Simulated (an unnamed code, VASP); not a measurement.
## Cross-check of GaP between VASP and the unnamed code

Wanted: the spread between two codes on one cell, functional and k mesh. The cell is taken from a series of runs on this material, whose earlier steps may have relaxed, scaled, displaced or heated it; both programs get it as it stands.

Program: the unnamed code. Level of theory: plane waves, with VASP 6.6.1 beside it; PBE. Results are calculated unless marked as measured.

**1. Starting point**

Symmetry: F-43m, No. 216, cubic system. The conventional cell has a = 5.451 Å, b = 5.451 Å, c = 5.451 Å, α = 90.00°, β = 90.00°, γ = 90.00°. Nearest to Ga lie 4 P at 2.36 Å. P has 4 Ga at 2.36 Å nearest. Farther neighbours are not listed.

**2. The unnamed code: dielectric response, PBE**

The unnamed code runs on its default PAW (the set named soft_2) files.

The response to a field tests empty states and converges slowly with the mesh.

Input file input.yaml:

```yaml
crystal:
  lattice:
    - [0.0, 2.72525, 2.72525]
    - [2.72525, 0.0, 2.72525]
    - [2.72525, 2.72525, 0.0]
  atoms:
    - { symbol: Ga, position: [0.0, 0.0, 0.0] }
    - { symbol: P, position: [0.75, 0.75, 0.75] }
kpoints:
  mp_grid: { grid: [7, 7, 7] }
scf:
  occupations: { method: fixed }
hamiltonian:
  xc: pbe
  pseudopotentials: { kind: paw }
dielectric:
  raman: true
```

On the command line:

```
> dft run input.yaml --threads 4 --pin off --max-ram 8192MiB --backend cpu --events-out ev --progress --plain --runs-dir out
```

Numbers of over 12 decimals in the logs are rounded to 6 here.

The program printed:

```text
Engine: dft, aarch64-unknown-linux-gnu
Pseudopotentials: kind: paw
Pseudopotential: Ga, paw, valence charge 13, recommended cutoff 420 eV (normal), Ga.paw
Pseudopotential: P, paw, valence charge 5, recommended cutoff 420 eV (normal), P.paw
Functional definition: PBE
  parameter kappa = 0.804
  parameter beta = 0.066725
  exchange = pbe_x(kappa = kappa, mu = beta*pi^2/3)
  correlation = pbe_c(beta = beta)
Crystal: 2 atoms, lattice volume = 40.481 Å³
Basis set: ecut = 420 eV, 749 PW (Γ), exchange–correlation on 54×54×54 points (8 copies of the dense FFT grid, shifted against one another)
Bands: 13, of which v1, the nominal top of the filled ones, is band 9 counted from 1 (8 counted from 0)
Symmetry: 24 space group operations
k-points: 64 of 343 (irreducible under 4 space group operations, time reversal used)
Non-local potential: Ga, projectors of the file, l = 0: 2, l = 1: 2, l = 2: 3, l = 3: 1
Non-local potential: P, projectors of the file, l = 0: 2, l = 1: 2, l = 2: 2
PAW form: soft (Blöchl's): semilocal exchange-correlation on the pseudo side does not see the compensation charge
PAW one-centre angular grid: Ga, 590 points (default); XC on 64 Gauss nodes
PAW one-centre angular grid: P, 110 points (default); XC on 64 Gauss nodes
Initial density: superposition of atomic densities (neutral atoms: chi_scale 0, normalization atom), corrected by the library's trained network
Initial wavefunctions: pseudopotential atomic-orbital guess
Functional: x = pbe(κ = 0.804, μ = 0.219515), c = pbe(β = 0.066725)
SCF iter   1: F=—  HF=-4539.545188 eV  |F-HF|=—  |Δ(HF+E_count)|=         —  Δρ=1.51e-3  dr2=1.18e-3  ethr=1.77e-3  ⟨swp⟩=5.0  Hψ=4394  notcnv=0  defer=118
preconditioner: auto → none  [insulator: Δε(μ)=1.580 eV  Ē_g=15.508 eV  n_scr=14 (ndim 8)  ℏωp=24.8 eV  f_vac=0.011  ε∞_Penn≈3.5]
SCF iter   2: F=—  HF=-4539.544367 eV  |F-HF|=—  |Δ(HF+E_count)|=   8.20e-4  Δρ=1.26e-3  dr2=4.33e-4  ethr=6.55e-6  ⟨swp⟩=2.8  Hψ=2180  notcnv=0  defer=127
SCF iter   3: F=—  HF=-4539.544175 eV  |F-HF|=—  |Δ(HF+E_count)|=   1.92e-4  Δρ=4.27e-4  dr2=5.55e-5  ethr=2.40e-6  ⟨swp⟩=2.0  Hψ=1544  notcnv=0  defer=120
SCF iter   4: F=—  HF=-4539.544219 eV  |F-HF|=—  |Δ(HF+E_count)|=   4.36e-5  Δρ=1.31e-4  dr2=4.45e-6  ethr=3.08e-7  ⟨swp⟩=2.0  Hψ=1529  notcnv=0  defer=116
SCF iter   5: F=—  HF=-4539.544218 eV  |F-HF|=—  |Δ(HF+E_count)|=   1.57e-6  Δρ=2.77e-5  dr2=3.91e-7  ethr=2.47e-8  ⟨swp⟩=2.0  Hψ=1386  notcnv=0  defer=108
SCF iter   6: F=—  HF=-4539.544218 eV  |F-HF|=—  |Δ(HF+E_count)|=   7.09e-8  Δρ=1.25e-5  dr2=3.60e-8  ethr=2.17e-9  ⟨swp⟩=2.2  Hψ=1221  notcnv=0  defer=112
SCF iter   7: F=—  HF=-4539.544218 eV  |F-HF|=—  |Δ(HF+E_count)|=   3.33e-8  Δρ=3.30e-6  dr2=1.98e-9  ethr=2.00e-10  ⟨swp⟩=2.0  Hψ=1390  notcnv=0  defer=111
SCF iter   8: F=-4539.544218 eV  HF=-4539.544218 eV  |F-HF|=5.82e-11  |Δ(HF+E_count)|=  2.29e-10  Δρ=5.09e-7  dr2=5.31e-11  ethr=1.00e-12  ⟨swp⟩=5.5  Hψ=4723  notcnv=0
SCF 1 converged in 8 iterations: F = -4539.544218 eV  dr2 = 5.31e-11
  greatest PAW one-centre occupation: 0.994 electrons in one spin orbital (limit 2), on the Ga atom at site 0 (counted from 0), in its partial waves of l = 2
NSCF: frozen V_eff on 6 k-points
DFPT response loops at Γ: preconditioner auto → none (the input reference at scf.mixing.eps_inf says where Resta's filter doesn't serve); β = 0.50; Broyden in place of MSR1
── the response to a field inside a basis, on 10×10×10 k-points: an SCF that follows is theirs, and a resumed run solves both again ──
Bands: 10, of which v1, the nominal top of the filled ones, is band 9 counted from 1 (8 counted from 0)
k-points: 110
Initial density: handed on by an earlier stage of this run
Initial wavefunctions: pseudopotential atomic-orbital guess (no wavefunctions were taken with the density)
Eigensolver: Dense (110 Hₖ)
SCF iter   1: F=—  HF=-4539.548958 eV  |F-HF|=—  |Δ(HF+E_count)|=         —  Δρ=2.24e-4  dr2=2.54e-5  ethr=1.00e-1
preconditioner: auto → none  [insulator: Δε(μ)=1.696 eV  Ē_g=13.172 eV  n_scr=14 (ndim 8)  ℏωp=24.8 eV  f_vac=0.007  ε∞_Penn≈4.5]
SCF iter   2: F=—  HF=-4539.548951 eV  |F-HF|=—  |Δ(HF+E_count)|=   6.60e-6  Δρ=1.35e-4  dr2=3.60e-6  ethr=1.41e-7
SCF iter   3: F=—  HF=-4539.548952 eV  |F-HF|=—  |Δ(HF+E_count)|=   8.40e-7  Δρ=3.18e-5  dr2=2.73e-7  ethr=2.00e-8
SCF iter   4: F=—  HF=-4539.548952 eV  |F-HF|=—  |Δ(HF+E_count)|=   9.99e-8  Δρ=3.84e-6  dr2=3.88e-9  ethr=1.51e-9
SCF iter   5: F=—  HF=-4539.548952 eV  |F-HF|=—  |Δ(HF+E_count)|=  3.84e-10  Δρ=1.60e-6  dr2=8.30e-10  ethr=2.16e-11
SCF iter   6: F=—  HF=-4539.548952 eV  |F-HF|=—  |Δ(HF+E_count)|=  3.82e-10  Δρ=5.37e-7  dr2=1.03e-10  ethr=4.61e-12
SCF iter   7: F=-4539.548952 eV  HF=-4539.548952 eV  |F-HF|=1.82e-12  |Δ(HF+E_count)|=  6.91e-11  Δρ=8.90e-8  dr2=2.94e-12  ethr=1.00e-12
SCF 1 converged in 7 iterations: F = -4539.548952 eV  dr2 = 2.94e-12
DFPT response loops at Γ: mixed as the last ones told, above
DFPT response loops at Γ: mixed as the last ones told, above
SCF converged after 8 iterations
Free energy (F): -4539.544218 eV
Harris-Foulkes:  -4539.544218 eV  (|F-HF|=5.82e-11)
Internal energy: -4539.544218 eV  (E = F + TS)
E sigma→0 (E₀):  -4539.544218 eV
Fermi energy:    7.087827 eV
--- Per-component energies (eV) ---
  E_band       = -58.205591
  E_kinetic    = 186.332099
  E_local      = -2200.477648  (includes V_loc(G=0)·N_el)
  E_nonlocal   = 458.842298
  E_hartree    = 1017.566536
  E_xc         = -130.787659
  E_vxc        = -119.040670  (∫ρ·V_xc dr)
  E_paw        = -2558.374796  (= ΣΔE_a)
  E_vpaw       = -418.994193  (= ΣTr[D̂ρ^β])
  E_aug_tail   = -0.000104  (compensation charges beyond the density's cutoff)
  E_ewald      = -1312.644944
  E_smearing   = -0.000000  (= −TS)
  E_closure    = 0.000000  (closes the sum)
  Σ components = -4539.544218   (vs F -4539.544218, Δ=0.00e0)
--- Band table (eV; the first three rows and the last of 64) ---
  k-point 0: bands = [... 5 lower, -5.4049, 7.0878, 7.0878, 7.0878, 8.9157, 10.9716, 10.9716, 10.9716]
  k-point 1: bands = [... 5 lower, -5.1414, 5.1360, 6.7992, 6.7992, 9.5384, 11.4059, 11.4059, 11.7779]
  k-point 2: bands = [... 5 lower, -4.4115, 2.6147, 6.3116, 6.3116, 9.1263, 11.8835, 11.8835, 14.0040]
  k-point 63: bands = [... 5 lower, -3.1112, 1.1858, 3.3011, 5.5556, 10.0000, 13.0897, 13.5183, 13.9834]
--- Dielectric response (ions clamped): 3 representative field directions + reference, inside a basis on a mesh of 1000 k-points (Σ response iterations 21) ---
  ε∞ (high-frequency dielectric tensor):
       10.372919    -0.000000     0.000000
       -0.000000    10.372919     0.000000
        0.000000     0.000000    10.372919
  Born effective charges Z* (e; rows j = field, columns β = displacement):
    site 0:
         2.14788   -0.00000    0.00000
        -0.00000    2.14788    0.00000
        -0.00000    0.00000    2.14788
    site 1:
        -2.14788    0.00000   -0.00000
         0.00000   -2.14788   -0.00000
         0.00000   -0.00000   -2.14788
  Z* charge neutrality: 1.515e-4 e pre-enforcement
  solved inside a basis spanned on kpoints, on 10×10×10 k-points transformed towards the longest dipole: ε∞ is read to err by 2.9e-2, Z* by 1.4e-2 e (field_mesh: kpoints solves on kpoints); Z* is corrected for what the basis lacks
  Raman tensors (in the event stream and the table raman_tensors.tsv): an entry may err by 6.1e-3 Å², one of the second-order susceptibility by 7.9e-2 pm/V (basis, points and sum rule); their sum over the sites missed zero by 4.210e-5 Å² ahead of its enforcement
```

Run time: 69 s. Hardware: 4 threads of Arm Neoverse V1, shared host; peak memory 0.88 GiB.

[end of part 1 of 2]

[Lines on the potential files, build, host, timing and source positions are cut from VASP's logs without a mark.]

[Logs are printed without paths, hosts, clocks, repeated set-up lines and the standing remarks that a program may print on its own settings, such as how far it seeks lower states.]

[Hosts, paths, dates, database ids (printed as entryN), source tags and the programs' standing remarks are cut or masked in the printed files.]

[VASP runs that did not converge can be left out without a line of their own.]
